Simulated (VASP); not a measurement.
# HfSc (P-6m2) in VASP: notebook

The runs below take HfSc through relaxation of cell and atoms, single point, with PBEsol.

Everything below comes from runs of VASP 6.6.1. Logs are shortened: lines on timing, memory, paths and dates and some standing lists are left out, and cuts for length are marked.

## Step 1: The structure

Symmetry: P-6m2, No. 187, hexagonal system. The conventional cell has a = 3.207 Å, b = 3.207 Å, c = 5.046 Å, α = 90.00°, β = 90.00°, γ = 120.00°. Hf (site symmetry -6m2) has 6 Sc at 3.13 Å and 6 Hf at 3.21 Å as nearest neighbours. Sc (site symmetry -6m2) has 6 Hf at 3.13 Å and 6 Sc at 3.21 Å as nearest neighbours.

The cell comes from a database or a generator and needn't be the stable form of this composition.

## Step 2: Relaxation of cell and atoms, PBEsol, target pressure -1 GPa, at which the enthalpy is minimised

INCAR reads:

```
SYSTEM = HfSc
PREC     = Accurate       ! precision mode
ENCUT    = 600            ! plane-wave cutoff, eV
EDIFF    = 1E-7           ! SCF threshold, eV
ISMEAR   = 0              ! smearing method
SIGMA    = 0.1            ! smearing width, eV
LREAL    = .False.        ! projectors in reciprocal space
LASPH    = .True.         ! aspherical terms in the spheres
NELM     = 100            ! most SCF steps
ALGO     = Fast           ! electronic algorithm
ISIF     = 3              ! what is computed and relaxed
LWAVE    = .False.        ! write WAVECAR
LCHARG   = .False.        ! write CHGCAR
GGA      = PS             ! functional
IBRION   = 2              ! ionic algorithm
NSW      = 70             ! ionic steps
EDIFFG   = -0.008         ! ionic threshold
PSTRESS  = -10.0
```

KPOINTS reads:

```
Automatic mesh
0
Gamma
  15 15 8
  0 0 0
```

POSCAR reads:

```
HfSc
1.0
    3.2067950772      0.0000000000      0.0000000000
   -1.6033975386      2.7771660016      0.0000000000
    0.0000000000      0.0000000000      5.0455813148
Hf Sc
1 1
Direct
    0.6666666667      0.3333333333      0.5000000000
    0.3333333333      0.6666666667      0.0000000000
```

Potentials or basis: VASP PAW PBE potentials, release 64 (Hf_pv, Sc_sv).

Started as:

```console
$ cat potpaw_PBE.64/Hf_pv/POTCAR potpaw_PBE.64/Sc_sv/POTCAR > POTCAR
$ mpirun -np 1 vasp_std > vasp.out
```

OUTCAR:

```text
SYSTEM = HfSc
   PREC = Accurate
   ENCUT = 600
   EDIFF = 1E-7
   ISMEAR = 0
   LREAL = .False.
   LASPH = .True.
   NELM = 100
   ISIF = 3
   GGA = PS
   IBRION = 2
   NSW = 70
   EDIFFG = -0.008
   PSTRESS = -10.0

 ion  position               nearest neighbor table
   1  0.667  0.333  0.500-   2 3.13   2 3.13   2 3.13   2 3.13   2 3.13   2 3.13
   2  0.333  0.667  0.000-   1 3.13   1 3.13   1 3.13   1 3.13   1 3.13   1 3.13

  LATTYP: Found a hexagonal cell.
 ALAT       =     3.2067950772
 C/A-ratio  =     1.5734030998

  Lattice vectors:

 A1 = (   3.2067950772,   0.0000000000,   0.0000000000)
 A2 = (  -1.6033975386,   2.7771660016,   0.0000000000)
 A3 = (   0.0000000000,   0.0000000000,   5.0455813148)

Analysis of symmetry for initial positions (statically):
=====================================================================
 Subroutine PRICEL returns:
 Original cell was already a primitive cell.

 Routine SETGRP: Setting up the symmetry group for a
 hexagonal supercell.

 Subroutine GETGRP returns: Found 12 space group operations
 (whereof 12 operations were pure point group operations)
 out of a pool of 24 trial point group operations.

The static configuration has the point symmetry D_3h.

Analysis of symmetry for dynamics (positions and initial velocities):
=====================================================================
 Subroutine PRICEL returns:
 Original cell was already a primitive cell.

 Routine SETGRP: Setting up the symmetry group for a
 hexagonal supercell.

 Subroutine GETGRP returns: Found 12 space group operations
 (whereof 12 operations were pure point group operations)
 out of a pool of 24 trial point group operations.

The dynamic configuration has the point symmetry D_3h.

 Subroutine INISYM returns: Found 12 space group operations
 (whereof 12 operations are pure point group operations),
 and found     1 'primitive' translations

----------------------------------------------------------------------------------------

                                     Primitive cell

  volume of cell :      44.9349

  direct lattice vectors                    reciprocal lattice vectors
     3.206795077  0.000000000  0.000000000     0.311837824  0.180039652  0.000000000
    -1.603397539  2.777166002  0.000000000     0.000000000  0.360079304  0.000000000
     0.000000000  0.000000000  5.045581315     0.000000000  0.000000000  0.198193219

  length of vectors
     3.206795077  3.206795077  5.045581315     0.360079304  0.360079304  0.198193219

  position of ions in fractional coordinates (direct lattice)
     0.666666667  0.333333333  0.500000000
     0.333333333  0.666666667  0.000000000

  ion indices of the primitive-cell ions
   primitive index   ion index
                 1           1
                 2           2

----------------------------------------------------------------------------------------

 KPOINTS: Automatic mesh

Automatic generation of k-mesh.
 Grid dimensions read from file:
 generate k-points for:   15   15    8

 Generating k-lattice:

  Cartesian coordinates                     Fractional coordinates (reciprocal lattice)
     0.020789188  0.012002643  0.000000000     0.066666667  0.000000000  0.000000000
     0.000000000  0.024005287  0.000000000     0.000000000  0.066666667  0.000000000
     0.000000000  0.000000000  0.024774152     0.000000000  0.000000000  0.125000000

  Length of vectors
     0.024005287  0.024005287  0.024774152

  Shift w.r.t. Gamma in fractional coordinates (k-lattice)
     0.000000000  0.000000000  0.000000000

 Subroutine IBZKPT returns following result:
 ===========================================

 Found    135 irreducible k-points:

 Following reciprocal coordinates:
            Coordinates               Weight
  0.000000  0.000000  0.000000      1.000000
  0.066667 -0.000000  0.000000      6.000000
  0.133333  0.000000  0.000000      6.000000
  0.200000  0.000000  0.000000      6.000000
  0.266667  0.000000  0.000000      6.000000
  0.333333  0.000000  0.000000      6.000000
[... 16 lines left out ...]
  0.333333  0.200000  0.000000     12.000000
  0.400000  0.200000  0.000000      6.000000
 [... further k-points ...]
   k-points           NKPTS =    135   k-points in BZ     NKDIM =    135   number of bands    NBANDS=     14
   number of dos      NEDOS =    301   number of ions     NIONS =      2
   total plane-waves  NPLWV =  31360
   dimension x,y,z NGX =    28 NGY =   28 NGZ =   40
   dimension x,y,z NGXF=    56 NGYF=   56 NGZF=   80
   ions per type =               1   1
   NGX,Y,Z   is equivalent  to a cutoff of  14.52, 14.52, 13.18 a.u.
   NGXF,Y,Z  is equivalent  to a cutoff of  29.03, 29.03, 26.36 a.u.
 SYSTEM =  HfSc
   PREC   = accura    normal or accurate (medium, high low for compatibility)
   ISTART =      0    job   : 0-new  1-cont  2-samecut
   ICHARG =      2    charge: 1-file 2-atom 10-const
   ISPIN  =      1    spin polarized calculation?
   LNONCOLLINEAR =      F non collinear calculations
   LSORBIT =      F    spin-orbit coupling
   LASPH  =      T    aspherical Exc in radial PAW
   ENCUT  =  600.0 eV  44.10 Ry    6.64 a.u.   6.40  6.40 10.08*2*pi/ulx,y,z
   NELM   =    100;   NELMIN=  2; NELMDL= -5     # of ELM steps
   EDIFF  = 0.1E-06   stopping-criterion for ELM
   LREAL  =      F    real-space projection
   EDIFFG = -.8E-02   stopping-criterion for IOM
   NSW    =     70    number of steps for IOM
   IBRION =      2    ionic relax: 0-MD 1-quasi-New 2-CG
   NFREE  =      1    steps in history (QN), initial steepest desc. (CG)
   ISIF   =      3    stress and relaxation
   ISYM   =      2    0-nonsym 1-usesym 2-fastsym
   POTIM  = 0.5000    time-step for ionic-motion
   TEBEG  =    0.0;   TEEND  =   0.0 temperature during run
   PSTRESS=  -10.0 pullay stress
   NELECT =      21.0000    total number of electrons
   NUPDOWN=      -1.0000    fix difference up-down
   EMIN   =  10.00;   EMAX   =-10.00  energy-range for DOS
   EFERMI =   0.00;   METHOD = LEGACY
   ISMEAR =     0;   SIGMA  =   0.10  broadening in eV -4-tet -1-fermi 0-gaus
   EFERMI_NEDOS =   21; number of points for ismear=-14 and -15
   IALGO  =     68    algorithm
   IMIX   =      4    mixing-type and parameters
     AMIX     =   0.40;   BMIX     =  1.00
     AMIX_MAG =   1.60;   BMIX_MAG =  1.00
  volume/ion in A,a.u.               =      22.47       151.62
  Fermi-wavevector in a.u.,A,eV,Ry     =   1.270437  2.400778 21.959946  1.614010
  Thomas-Fermi vector in A             =   2.403424
   LORBIT       =      0    0 simple, 1 ext, 2 COOP (PROOUT), +10 PAW based schemes
   GGA     = PS    functional components
   LHFCALC =     F    Hartree Fock is set to
   AEXX    =    0.0000 exact exchange contribution
   IVDW    =     0    specifies the selected vdW correction
   LEPSILON=     F    determine dielectric tensor
   LRPA    =     F    only Hartree local field effects (RPA)
 conjugate gradient relaxation of ions
 non-spin polarized calculation
 RMM-DIIS sequential band-by-band and
 Gauss-broadening in eV      SIGMA  =   0.10
  energy-cutoff  :      600.00
  volume of cell :       44.93
 maximum number of plane-waves:      1526
 NGX is ok and might be reduce to    28
   NGX = 13   NGY = 13   NGZ = 21

--------------------------------------- Ionic step        1  -------------------------------------------

 number of electron      21.0000003 magnetization

 Free energy of the ion-electron system (eV)
  ---------------------------------------------------
  ext. energy  EPLUGINS =         0.00000000
  ---------------------------------------------------
  free energy    TOTEN  =       -17.07905270 eV

  energy without entropy =      -17.06360306  energy(sigma->0) =      -17.07132788

------------------------ aborting loop because EDIFF is reached ----------------------------------------

  FORCE on cell =-STRESS in cart. coord.  units (eV):
  Direction    XX          YY          ZZ          XY          YZ          ZX
  --------------------------------------------------------------------------------------
  -------------------------------------------------------------------------------------
  Total       -0.2463246     -0.2463246     -0.2398954     -0.0000000      0.0000000     -0.0000000
  in kB       -8.7828228     -8.7828228     -8.5535854     -0.0000000      0.0000000     -0.0000000
  external PRESSURE =       1.2935897 kB  Pullay stress =     -10.0000000 kB
[... 61 lines left out ...]
  enthalpy is  TOTEN    =       -17.3595254094 eV   P V=       -0.2811987350

--------------------------------------- Ionic step        3  -------------------------------------------

 number of electron      21.0000003 magnetization

 Free energy of the ion-electron system (eV)
  ---------------------------------------------------
  ext. energy  EPLUGINS =         0.00000000
  ---------------------------------------------------
  free energy    TOTEN  =       -17.07866938 eV

  energy without entropy =      -17.06323042  energy(sigma->0) =      -17.07094990

 E-fermi :   4.2880     XC(G=0): -10.8778

 val. band max:        4.2847250838   @ k =   0.3333   0.0000   0.2500
 cond. band min:       4.2899420411   @ k =   0.1333   0.0000   0.2500
 fundamental gap:      0.0052169573
 Fermi energy:         4.2880151486

 k-point     1 :       0.0000    0.0000    0.0000
  band No.  band energies     occupation
      1     -44.5677      2.00000
      2     -26.2124      2.00000
      3     -25.7859      2.00000
      4     -25.7859      2.00000
      5     -23.2805      2.00000
      6     -23.1130      2.00000
      7     -23.1130      2.00000
      8      -2.0260      2.00000
      9       1.7190      2.00000
     10       5.1361      0.00000
     11       5.8502      0.00000
     12       5.8502      0.00000
     13       6.1604      0.00000
     14       6.5152      0.00000
[... 375 lines left out ...]
 k-point    24 :       0.4000    0.2000    0.0000
  band No.  band energies     occupation
      1     -44.5125      2.00000
      2     -26.2610      2.00000
      3     -26.0918      2.00000
      4     -26.0341      2.00000
      5     -23.4401      2.00000
      6     -23.2793      2.00000
      7     -23.2685      2.00000
      8       2.3998      2.00000
      9       2.9935      2.00000
     10       3.1297      2.00000
     11       3.5976      2.00000
     12       5.0560      0.00000
     13       5.5214      0.00000
     14       6.4245      0.00000

 [... further k-points ...]

------------------------ aborting loop because EDIFF is reached ----------------------------------------

  FORCE on cell =-STRESS in cart. coord.  units (eV):
  Direction    XX          YY          ZZ          XY          YZ          ZX
  --------------------------------------------------------------------------------------
  -------------------------------------------------------------------------------------
  Total       -0.2836211     -0.2836211     -0.2762259      0.0000000      0.0000000     -0.0000000
  in kB      -10.0979273    -10.0979273     -9.8346302      0.0000000      0.0000000     -0.0000000
  external PRESSURE =      -0.0101616 kB  Pullay stress =     -10.0000000 kB
[... 17 lines left out ...]
  FREE ENERGIE OF THE ION-ELECTRON SYSTEM (eV)
  ---------------------------------------------------
  free  energy   TOTEN  =       -17.0786693834 eV

  energy  without entropy=      -17.0632304196  energy(sigma->0) =      -17.07094990

  enthalpy is  TOTEN    =       -17.3595400090 eV   P V=       -0.2808706256

 reached required accuracy - stopping structural energy minimisation
```

Run time: 3.2 min. Hardware: 1 thread of AMD EPYC 9R45 (Zen 5), shared host; peak memory 0.25 GiB.

Results:

- Free energy: -17.0787 eV
- Relaxed volume: 22.50 Å³/atom
- Relaxed cell: a = 3.208 Å, b = 3.208 Å, c = 5.048 Å, α = 90.00°, β = 90.00°, γ = 120.00°
- Space group after relaxing (to 0.05 Å): P-6m2 (No. 187)
- Energy change on relaxing (the enthalpy is what falls): +0.2 meV/atom
- Ionic steps: 3
- Pressure after relaxing: -1.0 GPa
- Band gap on the k mesh: none (metal or under the smearing width)

Step by step:
```csv
step,energy change (eV),largest force (eV/Å),pressure (GPa),volume (Å³)
1,0.0000,0.0000,-0.87,44.93
2,0.0007,0.0000,-1.09,45.05
3,0.0004,0.0000,-1.00,45.00
```

Final structure:
```
Hf Sc
1.0
     3.20826    0.00000    0.00000
    -1.60413    2.77844    0.00000
     0.00000    0.00000    5.04832
Hf Sc
1 1
Cartesian
  1.6041 0.9261 2.5242
  0.0000 1.8523 5.0483
```

Levels at points of the mesh, in eV from the Fermi level:
| k point | band 7 | band 8 | band 9 | band 10 | band 11 | band 12 | band 13 | band 14 |
| --- | --- | --- | --- | --- | --- | --- | --- | --- |
| (0.00, 0.00, 0.00) | -27.40 | -6.31 | -2.57 | 0.85 | 1.56 | 1.56 | 1.87 | 2.23 |
| (0.00, 0.00, 0.50) | -27.40 | -5.14 | -3.65 | 0.43 | 1.00 | 1.36 | 1.36 | 1.60 |

Caveat: the cell is relaxed towards a set pressure, so the enthalpy falls and the energy may rise; the PAW data sets were made with another functional, which shifts forces and pressure a little.

[end of part 1 of 2]
